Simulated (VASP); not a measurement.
# Which native defect does NbSi2 form most easily?

Which native defect is cheapest in NbSi2, and how does that change with the growth condition? The start is a cell from a database of measured crystal structures.

Method: LDA; plane waves and PAW (Nb_pv, Si), in the first sound run; inputs show where later runs differ, in VASP 6.6.1.

Report form: the programs' logs are mostly left out.

## 1. The host crystal

Symmetry: P6_222, No. 180, hexagonal system. Conventional cell: a = 4.819 Å, b = 4.819 Å, c = 6.592 Å, α = 90.00°, β = 90.00°, γ = 120.00°. Nearest to Nb lie 10 Si at 2.62 to 2.84 Å. Nearest to Si lie 5 Si at 2.57 to 2.84 Å and 5 Nb at 2.62 to 2.84 Å. Farther neighbours are not listed.

## 2. Relaxing the host crystal

The later steps need the crystal at this functional's own lattice; a raised cutoff keeps the stress reliable while the cell changes.

Contents of INCAR:

```
SYSTEM = NbSi2
PREC = Normal
ENCUT = 350
EDIFF = 1E-05
NELM = 120
ISMEAR = 0
SIGMA = 0.05
LREAL = Auto
ALGO = Fast
GGA = CA
NBANDS = 37
LASPH = .TRUE.
LORBIT = 11
LWAVE = .FALSE.
LCHARG = .FALSE.
KPAR = 4
NCORE = 2
IBRION = 2
NSW = 40
ISIF = 3
EDIFFG = -0.03
POTIM = 0.4
```

Contents of POSCAR:

```
NbSi2
1.0
    4.8190000000      0.0000000000      0.0000000000
   -2.4095000000      4.1733764208      0.0000000000
    0.0000000000      0.0000000000      6.5920000000
Nb Si
3 6
Direct
    0.0000000000      0.5000000000      0.1666666667
    0.5000000000      0.5000000000      0.8333333333
    0.5000000000      0.0000000000      0.5000000000
    0.3198000000      0.1599000000      0.1666666667
    0.1599000000      0.8401000000      0.8333333333
    0.8401000000      0.6802000000      0.5000000000
    0.6802000000      0.8401000000      0.1666666667
    0.8401000000      0.1599000000      0.8333333333
    0.1599000000      0.3198000000      0.5000000000
```

Contents of KPOINTS:

```
Automatic mesh
0
Gamma
4 4 3
0 0 0
```

Potentials, in the order of the species: Nb_pv and Si (LDA family, release 64).

The run is started by

```console
$ mpirun -np 8 vasp_std
```

Run time: 5.6 s. Hardware: 8 MPI ranks of Intel Xeon 6975P-C (Granite Rapids), shared host; peak memory 1.2 GiB; 36 s of CPU time.

This run has no spin polarisation. Its electron count is odd, so without a moment it is a metal by construction. The k-mesh is coarse for a metal. The run keeps the 12 symmetry operations of its start, so it cannot find a distortion of lower symmetry.

The steps of the relaxation:

| step | energy less that of the first step (eV) | largest force (eV/Å) | pressure (GPa) | volume (Å³) |
| --- | --- | --- | --- | --- |
| 1 | 0.0000 | 0.0960 | -5.86 | 132.58 |
| 2 | -0.0166 | 0.0345 | 6.02 | 124.48 |
| 3 | -0.0843 | 0.0667 | 0.07 | 128.23 |
| 4 | -0.0844 | 0.0684 | 0.16 | 128.15 |
| 5 | -0.0881 | 0.0131 | 0.06 | 128.13 |

| conventional cell, symmetrised | before | after | change |
| --- | --- | --- | --- |
| a (Å) | 4.819 | 4.749 | -1.4 % |
| b (Å) | 4.819 | 4.749 | -1.4 % |
| c (Å) | 6.592 | 6.560 | -0.5 % |
| volume (Å³/atom) | 14.73 | 14.24 | -3.3 % |

The relaxed structure:

```cif
data_structure
_symmetry_space_group_name_H-M 'P 1'
_symmetry_Int_Tables_number 1
_cell_length_a 4.7492
_cell_length_b 4.7492
_cell_length_c 6.5599
_cell_angle_alpha 90.000
_cell_angle_beta 90.000
_cell_angle_gamma 120.000
_cell_volume 128.13
loop_
_atom_site_label
_atom_site_type_symbol
_atom_site_fract_x
_atom_site_fract_y
_atom_site_fract_z
_atom_site_occupancy
Nb1 Nb 0.00000 0.50000 0.16667 1
Nb2 Nb 0.50000 0.50000 0.83333 1
Nb3 Nb 0.50000 0.00000 0.50000 1
Si4 Si 0.31872 0.15936 0.16667 1
Si5 Si 0.15936 0.84064 0.83333 1
Si6 Si 0.84064 0.68128 0.50000 1
Si7 Si 0.68128 0.84064 0.16667 1
Si8 Si 0.84064 0.15936 0.83333 1
Si9 Si 0.15936 0.31872 0.50000 1
```

Numbers from this step:

| Quantity | Value |
| --- | --- |
| electronic cycles | 46 |
| electrons | 57 |
| free energy (TOTEN) | -74.9249 eV |
| energy at zero smearing | -74.9208 eV |
| Fermi energy | 9.166 eV |
| metallic | yes |

The run ended after 5 ionic steps, 0.088 eV below its first step, once forces and stress met EDIFFG = -0.03.

## 3. The supercell without the defect

System of this step: NbSi2. The structure is hexagonal, space group P6_222 (No. 180). Conventional cell: a = 4.749 Å, b = 4.749 Å, c = 6.560 Å, α = 90.00°, β = 90.00°, γ = 120.00°. Nearest to Nb lie 10 Si at 2.60 to 2.80 Å. Nb has 10 Si at 2.60 to 2.80 Å nearest. Si has 5 Si at 2.55 to 2.80 Å and 5 Nb at 2.60 to 2.80 Å nearest. Nearest to Si lie 5 Si at 2.55 to 2.80 Å and 5 Nb at 2.60 to 2.80 Å. Farther neighbours are not listed.

The same cell, mesh and cutoff without the defect give the energy to subtract and, in a gapped host, the band edges to count from, so that most errors cancel.

Contents of INCAR:

```
SYSTEM = NbSi2
PREC = Normal
ENCUT = 300
EDIFF = 1E-05
NELM = 120
ISMEAR = 1
SIGMA = 0.2
LREAL = Auto
ALGO = Fast
GGA = CA
NBANDS = 144
LASPH = .TRUE.
LORBIT = 11
LWAVE = .FALSE.
LCHARG = .FALSE.
KPAR = 4
NCORE = 2
```

Contents of POSCAR:

```
NbSi2
1.0
   -7.1237943943      4.1129246112      6.5598623299
    7.1237943943     -4.1129246112      6.5598623299
    2.3745981315      4.1129246112     -6.5598623299
Nb Si
12 24
Direct
    0.3333333334      0.0833333334      0.2500000000
    0.8333333334      0.5833333334      0.2500000000
    0.8333333334      0.0833333334      0.7500000000
    0.3333333334      0.5833333334      0.7500000000
    0.6666666666      0.6666666666      0.5000000000
    0.1666666666      0.1666666667      0.5000000000
    0.1666666666      0.6666666666      0.0000000000
    0.6666666666      0.1666666667      0.0000000000
    0.2500000000      0.5000000000      0.2500000000
    0.7500000000      0.0000000000      0.2500000000
    0.7500000000      0.5000000000      0.7500000000
    0.2500000000      0.0000000000      0.7500000000
    0.1630141399      0.2426949465      0.2390424197
    0.6630141399      0.7426949465      0.2390424197
    0.6630141399      0.2426949465      0.7390424197
    0.1630141399      0.7426949465      0.7390424197
    0.8369858601      0.4963474732      0.5000000000
    0.3369858601      0.9963474732      0.5000000000
    0.3369858601      0.4963474732      0.0000000000
    0.8369858601      0.9963474732      0.0000000000
    0.5906383869      0.6703191935      0.7609575803
    0.0906383869      0.1703191935      0.7609575803
    0.0906383869      0.6703191935      0.2609575803
    0.5906383869      0.1703191935      0.2609575803
    0.5036525268      0.4239717202      0.7609575803
    0.0036525268      0.9239717202      0.7609575803
    0.0036525268      0.4239717202      0.2609575803
    0.5036525268      0.9239717202      0.2609575803
    0.4963474732      0.8369858601      0.5000000000
    0.9963474732      0.3369858601      0.5000000000
    0.9963474732      0.8369858601      0.0000000000
    0.4963474732      0.3369858601      0.0000000000
    0.4093616132      0.3296808066      0.2390424197
    0.9093616132      0.8296808066      0.2390424197
    0.9093616132      0.3296808066      0.7390424197
    0.4093616132      0.8296808066      0.7390424197
```

Contents of KPOINTS:

```
Automatic mesh
0
Gamma
5 5 5
0 0 0
```

The run is started by

```console
$ mpirun -np 8 vasp_std
```

Elapsed: 89 s, on 8 MPI ranks; peak memory 2.9 GiB.

This step gave:

| Quantity | Value |
| --- | --- |
| electronic cycles | 15 |
| electrons | 228 |
| free energy (TOTEN) | -299.6545 eV |
| energy at zero smearing | -299.6516 eV |
| Fermi energy | 9.067 eV |

The host is treated as a metal, as its relaxation found a gap under 0.3 eV or none, and only the neutral defect is run.

## 4. Reference Nb

This step: LDA; plane waves and PAW (Nb_pv) (VASP 6.6.1).

System of this step: Nb. The structure is cubic, space group Im-3m (No. 229). Conventional cell: a = 3.300 Å, b = 3.300 Å, c = 3.300 Å, α = 90.00°, β = 90.00°, γ = 90.00°. Nearest to Nb lie 8 Nb at 2.86 Å.

The reference for Nb is its crystal, relaxed at the cutoff of the large cell.

Contents of INCAR:

```
SYSTEM = Nb
PREC = Normal
ENCUT = 300
EDIFF = 1E-05
NELM = 120
ISMEAR = 1
SIGMA = 0.1
LREAL = Auto
ALGO = Fast
GGA = CA
NBANDS = 11
LASPH = .TRUE.
LORBIT = 11
LWAVE = .FALSE.
LCHARG = .FALSE.
KPAR = 8
IBRION = 2
NSW = 25
ISIF = 3
EDIFFG = -0.02
POTIM = 0.4
```

Contents of POSCAR:

```
Nb
1.0
   -1.6500000000      1.6500000000      1.6500000000
    1.6500000000     -1.6500000000      1.6500000000
    1.6500000000      1.6500000000     -1.6500000000
Nb
1
Direct
    0.0000000000      0.0000000000      0.0000000000
```

Contents of KPOINTS:

```
Automatic mesh
0
Gamma
11 11 11
0 0 0
```

Potentials, in the order of the species: Nb_pv (LDA family, release 64).

The run is started by

```console
$ mpirun -np 8 vasp_std
```

The job ended after 1.8 s (8 MPI ranks; peak memory 0.79 GiB).

The run keeps the 48 symmetry operations of its start, so it cannot find a distortion of lower symmetry.

Relaxation path:

```csv
step,energy less that of the first step (eV),largest force (eV/Å),pressure (GPa),volume (Å³)
1,0.0000,0.0000,-5.85,17.97
2,0.0107,0.0000,10.09,16.64
3,-0.0105,0.0000,0.21,17.38
4,-0.0105,0.0000,0.12,17.40
```

```csv
"conventional cell, symmetrised",before,after,change
a (Å),3.300,3.265,-1.1 %
b (Å),3.300,3.265,-1.1 %
c (Å),3.300,3.265,-1.1 %
volume (Å³/atom),17.97,17.40,-3.1 %
```

The relaxed structure:

```xyz
1
Lattice="-1.6325 1.6325 1.6325 1.6325 -1.6325 1.6325 1.6325 1.6325 -1.6325" Properties=species:S:1:pos:R:3 pbc="T T T"
Nb    0.0000    0.0000    0.0000
```

This step gave:

```
electronic cycles       : 32
electrons               : 11
free energy (TOTEN)     : -11.14 eV
energy at zero smearing : -11.14 eV
Fermi energy            : 5.061 eV
```

The run ended after 4 ionic steps, 0.011 eV below its first step, once forces and stress met EDIFFG = -0.02.

Energy at zero smearing: -11.13610 eV.

## 5. Reference Si

This step: LDA; plane waves and PAW (Si) (VASP 6.6.1).

System of this step: Si. It takes space group Fd-3m (No. 227, cubic). Conventional cell: a = 5.430 Å, b = 5.430 Å, c = 5.430 Å, α = 90.00°, β = 90.00°, γ = 90.00°. Si has 4 Si at 2.35 Å nearest.

The reference for Si is its crystal, relaxed at the cutoff of the large cell.

Contents of INCAR:

```
SYSTEM = Si
PREC = Normal
ENCUT = 300
EDIFF = 1E-05
NELM = 120
ISMEAR = 0
SIGMA = 0.1
LREAL = Auto
ALGO = Fast
GGA = CA
NBANDS = 10
LORBIT = 11
LWAVE = .FALSE.
LCHARG = .FALSE.
KPAR = 8
IBRION = 2
NSW = 25
ISIF = 3
EDIFFG = -0.02
POTIM = 0.4
```

Contents of POSCAR:

```
Si
1.0
    0.0000000000      2.7150000000      2.7150000000
    2.7150000000      0.0000000000      2.7150000000
    2.7150000000      2.7150000000      0.0000000000
Si
2
Direct
    0.0000000000      0.0000000000      0.0000000000
    0.2500000000      0.2500000000      0.2500000000
```

Contents of KPOINTS:

```
Automatic mesh
0
Gamma
9 9 9
0 0 0
```

PAW data sets: Si (LDA family, release 64).

The run is started by

```console
$ mpirun -np 8 vasp_std
```

It took 1 s on 8 MPI ranks; peak memory 0.79 GiB; 3.7 s of CPU time.

The gap is read on the k-mesh alone, so it is an upper bound where the band edges lie off the mesh.

Relaxation path:

```
step  energy less that of the first step (eV)  largest force (eV/Å)  pressure (GPa)  volume (Å³)
   1                                   0.0000                0.0000           -1.61        40.03
   2                                  -0.0026                0.0000            0.62        39.10
   3                                  -0.0032                0.0000            0.01        39.38
```

```
conventional cell, symmetrised  before  after  change
                         a (Å)   5.430  5.401  -0.5 %
                         b (Å)   5.430  5.401  -0.5 %
                         c (Å)   5.430  5.401  -0.5 %
              volume (Å³/atom)   20.01  19.69  -1.6 %
```

The relaxed structure:

```xyz
2
Lattice="0.0000 2.7003 2.7003 2.7003 0.0000 2.7003 2.7003 2.7003 0.0000" Properties=species:S:1:pos:R:3 pbc="T T T"
Si    0.0000    0.0000    0.0000
Si    1.3501    1.3501    1.3501
```

Numbers from this step:

| Quantity | Value |
| --- | --- |
| electronic cycles | 20 |
| electrons | 8 |
| free energy (TOTEN) | -11.92 eV |
| Fermi energy | 6.163 eV |
| metallic | no |
| gap on the k-mesh | 0.4497 eV |
| least direct gap on the k-mesh | 2.533 eV |

The run ended after 3 ionic steps, 0.003 eV below its first step, once forces and stress met EDIFFG = -0.02.

Energy at zero smearing: -11.91500 eV.

## 6. The defect cell, 35 atoms, defect Nb vacancy

This step: LDA; plane waves and PAW (Nb_pv, Si) (VASP 6.6.1).

System of this step: Nb11Si24. The cell holds 35 atoms: 11 Nb and 24 Si. Cell: a = 10.521 Å, b = 10.521 Å, c = 8.099 Å, α = 120.3°, β = 120.3°, γ = 102.9°. It derives from NbSi2. Nearest the centre at fractional (0.333, 0.083, 0.250): Si17 at 2.60 Å, Si30 at 2.60 Å, Si23 at 2.60 Å, Si32 at 2.60 Å, Si25 at 2.71 Å, Si14 at 2.71 Å, Si27 at 2.71 Å, Si12 at 2.71 Å.

The host is treated as a metal, since its gap is under 0.3 eV or closed. The run keeps 2 symmetry operations, which cuts the number of k-points but bars distortions that break them. The atoms relax at the host's fixed cell.

Contents of INCAR:

```
SYSTEM = Nb11Si24
PREC = Normal
ENCUT = 300
EDIFF = 1E-05
NELM = 120
ISMEAR = 1
SIGMA = 0.2
LREAL = Auto
ALGO = Fast
GGA = CA
NBANDS = 136
LASPH = .TRUE.
LORBIT = 11
LWAVE = .FALSE.
LCHARG = .TRUE.
KPAR = 4
NCORE = 2
IBRION = 2
NSW = 50
ISIF = 2
EDIFFG = -0.03
POTIM = 0.4
MAXMIX = 40
ISYM = 2
```

Contents of POSCAR:

```
Nb11Si24
1.0
   -7.1237943943      4.1129246112      6.5598623299
    7.1237943943     -4.1129246112      6.5598623299
    2.3745981315      4.1129246112     -6.5598623299
Nb Si
11 24
Direct
    0.8333333300      0.5833333300      0.2500000000
    0.8333333300      0.0833333300      0.7500000000
    0.3333333300      0.5833333300      0.7500000000
    0.6666666700      0.6666666700      0.5000000000
    0.1666666700      0.1666666700      0.5000000000
    0.1666666700      0.6666666700      0.0000000000
    0.6666666700      0.1666666700      0.0000000000
    0.2500000000      0.5000000000      0.2500000000
    0.7500000000      0.0000000000      0.2500000000
    0.7500000000      0.5000000000      0.7500000000
    0.2500000000      0.0000000000      0.7500000000
    0.1630141400      0.2426949500      0.2390424200
    0.6630141400      0.7426949500      0.2390424200
    0.6630141400      0.2426949500      0.7390424200
    0.1630141400      0.7426949500      0.7390424200
    0.8369858600      0.4963474700      0.5000000000
    0.3369858600      0.9963474700      0.5000000000
    0.3369858600      0.4963474700      0.0000000000
    0.8369858600      0.9963474700      0.0000000000
    0.5906383900      0.6703191900      0.7609575800
    0.0906383900      0.1703191900      0.7609575800
    0.0906383900      0.6703191900      0.2609575800
    0.5906383900      0.1703191900      0.2609575800
    0.5036525300      0.4239717200      0.7609575800
    0.0036525300      0.9239717200      0.7609575800
    0.0036525300      0.4239717200      0.2609575800
    0.5036525300      0.9239717200      0.2609575800
    0.4963474700      0.8369858600      0.5000000000
    0.9963474700      0.3369858600      0.5000000000
    0.9963474700      0.8369858600      0.0000000000
    0.4963474700      0.3369858600      0.0000000000
    0.4093616100      0.3296808100      0.2390424200
    0.9093616100      0.8296808100      0.2390424200
    0.9093616100      0.3296808100      0.7390424200
    0.4093616100      0.8296808100      0.7390424200
```

Contents of KPOINTS:

```
Automatic mesh
0
Gamma
5 5 5
0 0 0
```

PAW data sets: Nb_pv and Si (LDA family, release 64).

The run is started by

```console
$ mpirun -np 8 vasp_std
```

Elapsed: 9.9 min, on 8 MPI ranks; peak memory 3.7 GiB.

The run keeps the 2 symmetry operations of its start, so it cannot find a distortion of lower symmetry.

Relaxation path:

| step | energy less that of the first step (eV) | largest force (eV/Å) |
| --- | --- | --- |
| 1 | 0.0000 | 0.9823 |
| 2 | -0.1638 | 0.7466 |
| 3 | -0.3277 | 0.3096 |
| 4 | -0.3288 | 0.3290 |
| 5 | -0.3748 | 0.1663 |
| 6 | -0.3783 | 0.1795 |
| 7 | -0.3929 | 0.0672 |
| 8 | -0.3940 | 0.0682 |
| 9 | -0.3958 | 0.0350 |
| 10 | -0.3958 | 0.0357 |
| 11 | -0.3964 | 0.0131 |

The atoms that moved most (Å):

```csv
atom,dx,dy,dz,length
Si17,0.058,-0.128,0.080,0.161
Si30,-0.058,0.128,0.080,0.161
Si32,-0.079,0.116,-0.064,0.154
Si23,0.079,-0.116,-0.064,0.154
Si12,-0.047,0.023,-0.016,0.055
Si27,0.047,-0.023,-0.016,0.055
Si25,-0.001,0.053,0.014,0.055
Si14,0.001,-0.053,0.014,0.055
```

The relaxed structure:

```
Nb Si
1.0
    -7.12379    4.11292    6.55986
     7.12379   -4.11292    6.55986
     2.37460    4.11292   -6.55986
Nb Si
11 24
Direct
  0.83302 0.58302 0.25000
  0.83329 0.08329 0.75000
  0.33378 0.58378 0.75000
  0.67106 0.66820 0.50438
  0.16503 0.16717 0.50166
  0.16551 0.66337 0.99834
  0.66381 0.16668 0.99562
  0.25246 0.49819 0.25266
  0.74553 0.99980 0.24734
  0.75354 0.50405 0.75411
  0.24994 0.99943 0.74589
  0.16456 0.23790 0.23828
  0.66409 0.74345 0.24038
  0.65768 0.24067 0.72949
  0.16348 0.74571 0.74327
  0.83731 0.49610 0.50028
  0.32752 0.00073 0.48274
  0.34034 0.49806 0.00382
  0.83549 0.99709 0.00120
  0.59098 0.66831 0.75996
  0.08943 0.16880 0.75854
  0.09153 0.67084 0.26260
  0.57160 0.16662 0.24806
  0.50244 0.42021 0.75673
  0.01118 0.92819 0.77051
  0.00308 0.42371 0.25962
  0.49962 0.92629 0.26172
  0.49589 0.83428 0.49880
  0.99424 0.33652 0.49618
  0.01799 0.84479 0.01726
  0.49583 0.33704 0.99972
  0.41857 0.32355 0.25194
  0.90824 0.82893 0.23740
  0.91026 0.33089 0.74146
  0.40835 0.83102 0.74004
```

Numbers from this step:

* electronic cycles: 103
* electrons: 217
* free energy (TOTEN): -284.5173 eV
* energy at zero smearing: -284.5189 eV
* Fermi energy: 8.655 eV
* metallic: yes

Valence density in the ab plane at fractional z = 0.250, through the centre, with atoms of Nb and Si within 0.45 Å of it. It is the smooth field of the valence electrons, not physical close to the nuclei.

Ten steps, logarithmic in the rise over the least value, from '0' (-0.1 e/Å³) to '9' (4.4 e/Å³), each cell a mean:
```
444554443333444455557999754444
444445444334442145556777544555
544444544444554455445555455445
443344444444555444445554554134
433444444444444444455555554345
444454444444443334431455555554
454455444444443344543555455544
542255444444444445555555566544
543455444444444444444456888755
555554556554444444444468999755
555445788764444444444468998654
555457999864444444444457776555
455557999854444444444445554455
045556787544444444444444444553
345445555445555544444444444554
444445554554334443344444444555
444455555554235444444444444444
334432455454455444444444444443
344532454444444554455444444443
445555443333344530354444444444
444544432222234443454444444444
444443322222234455544566554444
444443332222234455445788764444
444444333222344555457999864444
```
Columns run along a (10.5 Å), rows up along b (10.5 Å). Atoms in or near the plane, at fractional coordinates: Nb at (0.83, 0.58), Nb at (0.25, 0.50), Nb at (0.75, 0.00), Si at (0.16, 0.24), Si at (0.66, 0.74), Si at (0.09, 0.67), Si at (0.57, 0.17), Si at (0.00, 0.42), Si at (0.50, 0.93), Si at (0.42, 0.32), Si at (0.91, 0.83).

The run ended after 11 ionic steps, 0.396 eV below its first step, once the forces on the free atoms met EDIFFG = -0.03.

The 10 first neighbours (Si) lie 2.68 Å from the site on average (2.60 to 2.80) in the perfect crystal and 2.61 Å on average after the relaxation (-2.9 %, spread from 2.46 to 2.77 Å).

## 7. This defect's formation energies, 35 atoms, defect vacancy, element Nb

This step: point defect, LDA; plane waves and PAW (VASP 6.6.1).

This step runs nothing: it gathers the runs above.

Numbers from this step:

```
formation energy of the neutral defect : 3.997 eV
host formation enthalpy                : -0.6400 eV/atom
```

Formation energy:

```csv
formation energy (eV),largest move (Å)
3.997,0.1615
```

E_f is E(defect cell) less E(perfect cell), corrected for the atoms exchanged with their references.

References, in eV an atom: Nb -11.136 (crystal Im-3m) and Si -5.958 (crystal Fd-3m). They were run at the supercell's cutoff and functional, without U, and count each element from its own phase.

(Continued in part 2 of 3.)

[Lines on the potential files, build, host, timing and source positions are cut from VASP's logs without a mark.]

[Logs are printed without paths, hosts, clocks, repeated set-up lines and the standing remarks that a program may print on its own settings, such as how far it seeks lower states.]

[Hosts, paths, dates, database ids (printed as entryN), source tags and the programs' standing remarks are cut or masked in the printed files.]

[Runs that stopped without an error message from VASP are left out.]

[In band tables of VASP the shares of atoms and orbitals are scaled to a sum of 1 inside the atoms' spheres.]
